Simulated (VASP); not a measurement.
# In5O8 (a cell with a defect) in VASP: notebook

Runs on In5O8 (a cell with a defect). Level: PBE. Tasks: single point.

Program: VASP 6.6.1. These are calculated values, not measurements. Logs are shortened: lines on timing, memory, paths and dates and some standing lists are left out, and cuts for length are marked.

## 1. The cell of the first run

The cell holds a defect, 39 atoms: a = 8.910 Å, b = 8.910 Å, c = 8.910 Å, α = 109.47°, β = 109.47°, γ = 109.47°.

## 2. Single point, PBE, collinear spin

INCAR reads:

```
SYSTEM = In5O8
PREC = Accurate
ENCUT = 520
EDIFF = 1E-6
ISMEAR = -1
SIGMA = 0.01
LREAL = Auto
LASPH = .TRUE.
NELM = 200
ALGO = Normal
ISIF = 2
LWAVE = .FALSE.
LCHARG = .FALSE.
ISPIN = 2
MAGMOM = 0 0 0.01 0.01 0 0 0 0 0 0 0.01 0 0 0 0 0.22 0.22 0.07 0.04 0.22 0.02 0.23 0.02 0.04 0.07 0.07 0.02 0.06 0.02 0.04 0.02 0.04 0.04 0.04 0.07 0.02 0.06 0.23 0.22
LORBIT = 11
NUPDOWN = 2.0
GGA = PE
NELECT = 340.0
NBANDS = 198
GGA_COMPAT = .FALSE.
```

KPOINTS reads:

```
Automatic mesh
0
G
  1 1 1
  0 0 0
```

POSCAR reads:

```
In5O8
1.0
   -5.1442825144      5.1442825144      5.1442825144
    5.1442825144     -5.1442825144      5.1442825144
    5.1442825144      5.1442825144     -5.1442825144
In O
15 24
Direct
    0.2857074311      0.5318338832      0.7498748819
    0.7121007640      0.4664478193      0.2497198203
   -0.0011060541      0.4989111039     -0.0004489935
   -0.0012264522     -0.0010159307      0.4995533762
    0.7490171502      0.2862817336      0.5325283031
    0.2492694153      0.7117853940      0.4671847841
    0.7817781606      0.0335883977      0.7502910355
    0.2159568756      0.9646494814      0.2490889819
    0.5321940318      0.7496335536      0.2872686194
    0.7497626320      0.7819952641      0.0339970134
    0.4987994048     -0.0012079070     -0.0003839220
    0.2482422105      0.2158870872      0.9654388402
    0.4660001896      0.2487115653      0.7122547779
    0.9645395773      0.2483758346      0.2165573723
    0.0334313687      0.7497058691      0.7826935342
    0.5301525368      0.7936489364      0.5404931450
    0.7933169345      0.5399612429      0.5307324568
    0.5053163297      0.2301997769      0.9586320476
    0.7764462896      0.7328803224      0.2675888354
    0.2039617495      0.4577230334      0.4688477045
    0.2698097834      0.0084058696      0.0434642503
    0.4580667089      0.4681791583      0.2055296853
    0.9549542753      0.7277513432      0.9900622012
    0.7307190923      0.2223305160      0.2655373980
    0.9579008516      0.5053726862      0.2304612064
    0.2294308362      0.9574781097      0.5059828448
    0.0427000647      0.2696701786      0.0089592712
    0.0406931618      0.4928581986      0.7691508722
    0.7275545409      0.9893052365      0.9557255394
    0.2648888798      0.7306964596      0.2227251361
    0.9890942143      0.9549340532      0.7282600578
    0.7330609599      0.2675871430      0.7777391125
    0.2672692158      0.7766995787      0.7338477052
    0.2224547114      0.2651436783      0.7319039739
    0.4928608084      0.7679726219      0.0414422076
    0.0084844921      0.0429083005      0.2705771233
    0.7687611569      0.0413441138      0.4935959401
    0.5394683093      0.5301691983      0.7931020330
    0.4681458154      0.2039538302      0.4587997455
```

Potentials or basis: VASP PAW PBE potentials, release 64 (In_d, O).

Launch:

```bash
cat potpaw_PBE.64/In_d/POTCAR potpaw_PBE.64/O/POTCAR > POTCAR
mpirun -np 1 vasp_gam > vasp.out
```

OUTCAR:

```text
SYSTEM = In5O8
   PREC = Accurate
   ENCUT = 520
   EDIFF = 1E-6
   ISMEAR = -1
   LREAL = Auto
   LASPH = .TRUE.
   NELM = 200
   ISIF = 2
   ISPIN = 2
   LORBIT = 11
   NUPDOWN = 2.0
   GGA = PE
   NELECT = 340.0

 ion  position               nearest neighbor table
   1  0.286  0.532  0.750-  20 2.14  28 2.17  38 2.17  34 2.19  35 2.27  33 2.29   6 3.39  13 3.40
                            10 3.40  11 3.41  15 3.45   4 3.89  12 3.89  14 3.91   3 3.91   5 3.93
   2  0.712  0.466  0.250-  17 2.15  22 2.17  25 2.17  19 2.18  18 2.27  24 2.28   5 3.40   9 3.40
                            12 3.40  11 3.41  14 3.45   4 3.88  10 3.89  15 3.90   3 3.91   6 3.93
   3  0.999  0.499  1.000-  32 2.16  30 2.17  28 2.19  25 2.19  23 2.22  27 2.23   7 3.39   8 3.40
                             5 3.41  14 3.41  15 3.41   6 3.41  10 3.88  12 3.88  13 3.89   9 3.89
   4  0.999  0.999  0.500-  19 2.17  34 2.17  37 2.19  26 2.19  31 2.22  36 2.22  10 3.39  12 3.40
                             9 3.41  13 3.41   8 3.41   7 3.41  14 3.88  15 3.88   2 3.88   1 3.89
   5  0.749  0.286  0.533-  39 2.14  17 2.17  37 2.17  24 2.19  28 2.27  32 2.29  13 3.39   2 3.40
                            15 3.40   3 3.41   7 3.45  11 3.89  14 3.89   8 3.91   4 3.91   1 3.93
   6  0.249  0.712  0.467-  16 2.14  20 2.17  26 2.18  33 2.18  25 2.27  30 2.29   1 3.39   9 3.40
                            14 3.40   3 3.41   8 3.45  11 3.88  15 3.89   7 3.90   4 3.92  13 3.93
   7  0.782  0.034  0.750-  16 2.11  29 2.16  32 2.22  31 2.23  27 2.25  37 2.28   3 3.39   9 3.40
                             4 3.41  14 3.42  12 3.42   5 3.45  11 3.88  13 3.89   6 3.90  10 3.92
   8  0.216  0.965  0.249-  39 2.11  21 2.16  30 2.22  36 2.22  23 2.26  26 2.28   3 3.40  13 3.40
                             4 3.41  10 3.42  15 3.42   6 3.45  11 3.88   9 3.89   5 3.91  12 3.91
   9  0.532  0.750  0.287-  22 2.15  16 2.16  35 2.17  30 2.19  37 2.27  19 2.29   6 3.40   2 3.40
[... 23 lines left out ...]
  26  0.229  0.957  0.506-   6 2.18   4 2.19  13 2.27   8 2.28
  27  0.043  0.270  0.009-  12 2.16  14 2.22   3 2.23   7 2.25
  28  0.041  0.493  0.769-   1 2.17   3 2.19   5 2.27  15 2.28
  29  0.728  0.989  0.956-   7 2.16  11 2.22  10 2.22  14 2.26
  30  0.265  0.731  0.223-   3 2.17   9 2.19   8 2.22   6 2.29
  31  0.989  0.955  0.728-  15 2.16   4 2.22   7 2.23  12 2.26
  32  0.733  0.268  0.778-   3 2.16  13 2.18   7 2.22   5 2.29
  33  0.267  0.777  0.734-  11 2.16   6 2.18  15 2.22   1 2.29
  34  0.222  0.265  0.732-   4 2.17   1 2.19  12 2.22  13 2.28
  35  0.493  0.768  0.041-   9 2.17  11 2.20   1 2.27  10 2.28
  36  0.008  0.043  0.271-  14 2.16   8 2.22   4 2.22  10 2.25
  37  0.769  0.041  0.494-   5 2.17   4 2.19   9 2.27   7 2.28
  38  0.539  0.530  0.793-  10 2.11  13 2.15   1 2.17
  39  0.468  0.204  0.459-   8 2.11   5 2.14  13 2.17

  LATTYP: Found a body centered cubic cell.
 ALAT       =    10.2885650288

  Lattice vectors:

 A1 = (  -5.1442825144,   5.1442825144,   5.1442825144)
 A2 = (   5.1442825144,  -5.1442825144,   5.1442825144)
 A3 = (   5.1442825144,   5.1442825144,  -5.1442825144)

Analysis of symmetry for initial positions (statically):
=====================================================================
 Subroutine PRICEL returns:
 Original cell was already a primitive cell.

 Routine SETGRP: Setting up the symmetry group for a
 body centered cubic supercell.

 Subroutine GETGRP returns: Found  1 space group operations
 (whereof  1 operations were pure point group operations)
 out of a pool of 48 trial point group operations.

The static configuration has the point symmetry C_1 .

Analysis of symmetry for dynamics (positions and initial velocities):
=====================================================================
 Subroutine PRICEL returns:
 Original cell was already a primitive cell.

 Routine SETGRP: Setting up the symmetry group for a
 body centered cubic supercell.

 Subroutine GETGRP returns: Found  1 space group operations
 (whereof  1 operations were pure point group operations)
 out of a pool of 48 trial point group operations.

The dynamic configuration has the point symmetry C_1 .

Analysis of structural, dynamic, and magnetic symmetry:
=====================================================================
 Subroutine PRICEL returns:
 Original cell was already a primitive cell.

 Routine SETGRP: Setting up the symmetry group for a
 body centered cubic supercell.

 Subroutine GETGRP returns: Found  1 space group operations
 (whereof  1 operations were pure point group operations)
 out of a pool of 48 trial point group operations.

The overall configuration has the point symmetry C_1 .

 Subroutine INISYM returns: Found  1 space group operations
 (whereof  1 operations are pure point group operations),
[... 139 lines left out ...]
   ICHARG =      2    charge: 1-file 2-atom 10-const
   ISPIN  =      2    spin polarized calculation?
[... 24 lines left out ...]
     AMIX     =   0.40;   BMIX     =  1.00
     AMIX_MAG =   1.60;   BMIX_MAG =  1.00
  volume/ion in A,a.u.               =      13.96        94.23
  Fermi-wavevector in a.u.,A,eV,Ry     =   1.399232  2.644165 26.638161  1.957850
  Thomas-Fermi vector in A             =   2.522312
   LORBIT       =     11    0 simple, 1 ext, 2 COOP (PROOUT), +10 PAW based schemes
   GGA     = PE    functional components
   LHFCALC =     F    Hartree Fock is set to
   AEXX    =    0.0000 exact exchange contribution
   IVDW    =     0    specifies the selected vdW correction
   LEPSILON=     F    determine dielectric tensor
   LRPA    =     F    only Hartree local field effects (RPA)
 spin polarized calculation
  energy-cutoff  :      520.00
  volume of cell :      544.55
 maximum number of plane-waves:      7314
 NGX is ok and might be reduce to    70
   NGX = 33   NGY = 33   NGZ = 33

 number of electron     339.9999996 magnetization       1.9999994

 Free energy of the ion-electron system (eV)
  ---------------------------------------------------
  ext. energy  EPLUGINS =         0.00000000
  ---------------------------------------------------
  free energy    TOTEN  =      -206.77992938 eV

  energy without entropy =     -206.77821210  energy(sigma->0) =     -206.77907074

 E-fermi :   4.5458     XC(G=0): -10.5119

 val. band max:        4.5045439855   @ k =   0.0000   0.0000   0.0000
 cond. band min:       4.5897008809   @ k =   0.0000   0.0000   0.0000
 fundamental gap:      0.0851568954
 Fermi energy:         4.6676132640

 spin component 1

 k-point     1 :       0.0000    0.0000    0.0000
  band No.  band energies     occupation
      1     -13.2011      1.00000
      2     -12.6618      1.00000
      3     -12.6565      1.00000
      4     -12.6257      1.00000
      5     -12.6232      1.00000
      6     -12.5791      1.00000
[... 174 lines left out ...]
    181       9.8583      0.00000
    182       9.8892      0.00000
 Fermi energy:         4.5458237211

 spin component 2

 k-point     1 :       0.0000    0.0000    0.0000
  band No.  band energies     occupation
      1     -13.1266      1.00000
      2     -12.5943      1.00000
      3     -12.5892      1.00000
      4     -12.5647      1.00000
      5     -12.5616      1.00000
      6     -12.5366      1.00000
[... 174 lines left out ...]
    181       9.8981      0.00000
    182       9.9356      0.00000
 [bands above 182 left out]

------------------------ aborting loop because EDIFF is reached ----------------------------------------

  FORCE on cell =-STRESS in cart. coord.  units (eV):
  Direction    XX          YY          ZZ          XY          YZ          ZX
  --------------------------------------------------------------------------------------
  -------------------------------------------------------------------------------------
  Total       14.6824174     14.8185568     14.6550192      0.5593627      0.5994885      0.4468573
  in kB       43.1990031     43.5995559     43.1183912      1.6457721      1.7638312      1.3147557
  external PRESSURE =      43.3056501 kB  Pullay stress =       0.0000000 kB

 VOLUME and BASIS-vectors are now :
 -----------------------------------------------------------------------------
  energy-cutoff  :      520.00
  volume of cell :      544.55
      direct lattice vectors                 reciprocal lattice vectors
    -5.144282514  5.144282514  5.144282514     0.000000000  0.097195284  0.097195284
     5.144282514 -5.144282514  5.144282514     0.097195284  0.000000000  0.097195284
     5.144282514  5.144282514 -5.144282514     0.097195284  0.097195284  0.000000000

 POSITION                                       TOTAL-FORCE (eV/Angst)
 -----------------------------------------------------------------------------------
      5.12371      2.59142      0.34810         0.049581      0.055631     -0.008313
      0.02092      2.54834      4.77816        -0.082016     -0.016809      0.005801
      2.56992      7.71403      2.56316         0.026384      0.034793      0.009437
      2.57093      2.56876      7.70719         0.010653      0.030602      0.024540
      0.35903      5.11992      2.58639        -0.015780      0.071343      0.031387
      4.78264      0.02402      2.54061         0.019710     -0.109372      0.004645
[... 31 lines left out ...]
      4.03210      4.12778      1.42258        -0.019235      0.025593      0.114078
      1.00112      3.71927      1.09727         0.000206     -0.134681      0.032147
 -----------------------------------------------------------------------------------
    total drift:                                0.010392      0.014186     -0.014463

  FREE ENERGIE OF THE ION-ELECTRON SYSTEM (eV)
  ---------------------------------------------------
  free  energy   TOTEN  =      -206.7799293839 eV

  energy  without entropy=     -206.7782121027  energy(sigma->0) =     -206.77907074

 total charge

# of ion       s       p       d       tot
------------------------------------------
    1        0.630   0.631  10.048  11.309
    2        0.629   0.631  10.048  11.308
    3        0.639   0.641  10.051  11.332
    4        0.639   0.640  10.051  11.330
    5        0.630   0.631  10.048  11.308
    6        0.629   0.630  10.048  11.307
[... 31 lines left out ...]
   38        1.569   3.392   0.000   4.961
   39        1.568   3.396   0.000   4.965
--------------------------------------------------
tot         47.063  91.654 150.720 289.438

 magnetization (x)

# of ion       s       p       d       tot
------------------------------------------
    1       -0.005  -0.005   0.001  -0.008
    2       -0.005  -0.005   0.001  -0.008
    3       -0.005  -0.004   0.011   0.002
    4       -0.005  -0.004   0.011   0.002
    5       -0.005  -0.005   0.001  -0.008
    6       -0.005  -0.005   0.001  -0.008
[... 31 lines left out ...]
   38        0.003   0.185   0.000   0.187
   39        0.002   0.179   0.000   0.181
--------------------------------------------------
tot         -0.052   1.647   0.059   1.655
```

Run time: 19 min. Hardware: 1 thread of Oxide Virtual Turin-like, shared host; peak memory 0.93 GiB.

Results:

| Property | Result |
| --- | --- |
| Free energy | -206.7799 eV |
| Largest force | 0.138 eV/Å |
| Net moment | 2.00 μB per cell |
| Site moments | In -0.01, +0.00, -0.00 (each value once); O +0.18, +0.05, +0.03, +0.02, +0.19 (each value once) μB |
| Valence electrons inside the program's atomic spheres | In 11.31, 11.33, 11.32 (each value once); O 4.96, 4.99, 5.00 (each value once) |

Forces in eV/Å, atoms in the order of the input:
```
In   0.050  0.056 -0.008
In  -0.082 -0.017  0.006
In   0.026  0.035  0.009
In   0.011  0.031  0.025
In  -0.016  0.071  0.031
In   0.020 -0.109  0.005
In   0.036  0.008  0.085
In  -0.045  0.008 -0.114
In  -0.023 -0.030  0.052
In   0.068  0.000 -0.024
In   0.032  0.019  0.024
In  -0.092 -0.034  0.019
In   0.045  0.028 -0.079
In   0.000 -0.088 -0.047
In  -0.001  0.061  0.027
O    0.011  0.134 -0.029
O    0.125 -0.012  0.004
O   -0.030  0.026 -0.024
O    0.036  0.073 -0.063
O   -0.112  0.023  0.018
O    0.028  0.024 -0.011
O    0.024 -0.002 -0.107
O    0.008 -0.028  0.001
O    0.038  0.005 -0.100
O   -0.011 -0.005  0.019
O    0.013 -0.011 -0.003
O    0.004  0.024  0.019
O    0.032 -0.016 -0.047
O   -0.030 -0.013  0.025
O   -0.083  0.043  0.007
O   -0.005  0.017 -0.027
O    0.041 -0.078  0.018
O   -0.074  0.017  0.060
O   -0.009 -0.109  0.037
O    0.013 -0.064  0.042
O    0.018 -0.008  0.025
O   -0.047  0.032 -0.020
O   -0.019  0.026  0.114
O    0.000 -0.135  0.032
```

Caveat: the k points lie up to 0.86 Å⁻¹ apart, too coarse for converged energies, forces and pressures; the cell carries a net charge on a neutralising background, which shifts energy and pressure; the cell is charged against a uniform background, so pressure and absolute levels hang on convention; spin-orbit coupling is left out, which moves the levels of the heavy elements; the total moment is fixed, so each spin has its own Fermi level and the state may be an excited one.

## 3. Single point, PBE, collinear spin

INCAR reads:

```
PREC = Accurate
ENCUT = 520
EDIFF = 1E-6
ISMEAR = -1
SIGMA = 0.01
LREAL = Auto
LASPH = T
NELM = 200
ALGO = Normal
ISIF = 2
LWAVE = F
LCHARG = T
ISPIN = 2
MAGMOM = 0 0 0 0 0 0 0 0 0 0 0.01 0 0 -0.01 0 -0.32 0.37 0.1 0.02 -0.3 0.03 0.29 0.04 0.07 -0.09 0.09 0.01 0.06 -0.03 -0.06 0.03 0 0.03 0.06 0.04 -0.01 0 0.29 0.32
LORBIT = 11
NUPDOWN = 1.0
GGA = PE
LELF = T
LVHAR = T
NBANDS = 198
GGA_COMPAT = F
```

KPOINTS reads:

```
Automatic mesh
0
Gamma
  1 1 1
```

POSCAR reads:

```
In5O8
1.0
   -5.1442825144      5.1442825144      5.1442825144
    5.1442825144     -5.1442825144      5.1442825144
    5.1442825144      5.1442825144     -5.1442825144
In O
15 24
Direct
    0.2859700101      0.5341793714      0.7497846538
    0.7142673492      0.4680243898      0.2488993889
    0.0001948147      0.5008072859     -0.0003107369
   -0.0011402683      0.0017359916      0.4998434880
    0.7488623205      0.2856866741      0.5329137282
    0.2489137987      0.7169511184      0.4679150983
    0.7821452570      0.0348273265      0.7510685021
    0.2149289345      0.9668609536      0.2483183293
    0.5319560024      0.7488614945      0.2856711677
    0.7500915646      0.7835140108      0.0345940591
    0.4991776780      0.0001308919      0.0010992124
    0.2478969899      0.2167935857      0.9663873328
    0.4674821588      0.2514323207      0.7165519433
    0.9654293025      0.2490678147      0.2157143871
    0.0337258337      0.7520269090      0.7836054281
    0.5293469949      0.7915756803      0.5407296899
    0.7892085005      0.5405133967      0.5303911904
    0.5064439248      0.2330824541      0.9615280781
    0.7771450773      0.7343707744      0.2680143738
    0.2067869200      0.4621347434      0.4682648735
    0.2705027461      0.0103963090      0.0444455075
    0.4599994234      0.4681902782      0.2081735519
    0.9554118576      0.7287374916      0.9905511509
    0.7336953299      0.2256883626      0.2682774384
    0.9610633144      0.5081297457      0.2330022392
    0.2331176726      0.9636971093      0.5078109070
    0.0430898826      0.2717445775      0.0090427053
    0.0384537302      0.4936384185      0.7658323585
    0.7272805648      0.9911203533      0.9562492037
    0.2670528813      0.7346479098      0.2246045090
    0.9896622380      0.9564270012      0.7279319342
    0.7331880854      0.2687231226      0.7773136216
    0.2666242361      0.7781648439      0.7337024080
    0.2235577357      0.2689502075      0.7344850038
    0.4921366505      0.7673005587      0.0398302540
    0.0088731555      0.0450521021      0.2712667819
    0.7653585777      0.0393764217      0.4927824169
    0.5401338479      0.5313412708      0.7904884594
    0.4678773704      0.2086987353      0.4612176929
```

Potentials or basis: VASP PAW PBE potentials, release 64 (In_d, O).

Launch:

```bash
cat potpaw_PBE.64/In_d/POTCAR potpaw_PBE.64/O/POTCAR > POTCAR
mpirun -np 1 vasp_gam > vasp.out
```

It took 25 min on 1 thread of Oxide Virtual Turin-like, shared host; peak memory 0.93 GiB.

Results (log left out):

- Free energy: -211.1855 eV
- Pressure: 1.1 GPa
- Largest force: 0.176 eV/Å
- Net moment: 1.00 μB per cell
- Site moments: In -0.00, -0.01, +0.00, +0.01 (each value once); O -0.26, +0.31, +0.08, +0.02, -0.25, +0.03, +0.24, +0.04, +0.06, -0.07, +0.07, +0.01, +0.05, -0.03, -0.05, +0.00, -0.01, -0.00, +0.27 (each value once) μB
- Valence electrons inside the program's atomic spheres: In 11.29, 11.30 (each value once); O 4.93, 4.98, 4.99, 4.94, 4.95 (each value once)

Forces on the atoms (eV/Å):
```
In   0.015  0.006 -0.032
In  -0.072 -0.053 -0.035
In  -0.019  0.004 -0.004
In   0.052  0.053  0.022
In  -0.068  0.062 -0.052
In   0.017 -0.078 -0.051
In   0.029  0.027  0.126
In  -0.007  0.063 -0.026
In  -0.037 -0.084  0.021
In   0.031 -0.023 -0.022
In   0.020 -0.013  0.008
In  -0.033 -0.048  0.037
In   0.010 -0.004 -0.027
In   0.037 -0.021 -0.004
In   0.019  0.066  0.065
O    0.067  0.099 -0.001
O    0.074  0.039  0.031
O   -0.048  0.042 -0.038
O    0.003  0.092 -0.023
O   -0.151 -0.017  0.033
O   -0.002  0.045 -0.019
O    0.028  0.024 -0.050
O    0.000 -0.057  0.022
O    0.068 -0.006 -0.089
O   -0.008 -0.019  0.019
O    0.021 -0.056 -0.032
O   -0.006  0.031  0.005
O    0.035 -0.052 -0.017
O   -0.044 -0.006 -0.001
O   -0.071  0.082 -0.009
O   -0.006 -0.005 -0.056
O    0.070  0.007 -0.012
O    0.000 -0.007  0.085
O   -0.050 -0.116  0.061
O    0.004 -0.001  0.042
O    0.033 -0.031 -0.015
O   -0.034  0.053 -0.030
O    0.048  0.074  0.062
O   -0.024 -0.174  0.007
```

Stress tensor (GPa, compression positive):
```
1.15 0.11 0.05
0.11 1.07 0.00
0.05 0.00 0.95
```

Caveat: the k points lie up to 0.86 Å⁻¹ apart, too coarse for converged energies, forces and pressures; spin-orbit coupling is left out, which moves the levels of the heavy elements; the total moment is fixed, so each spin has its own Fermi level and the state may be an excited one.
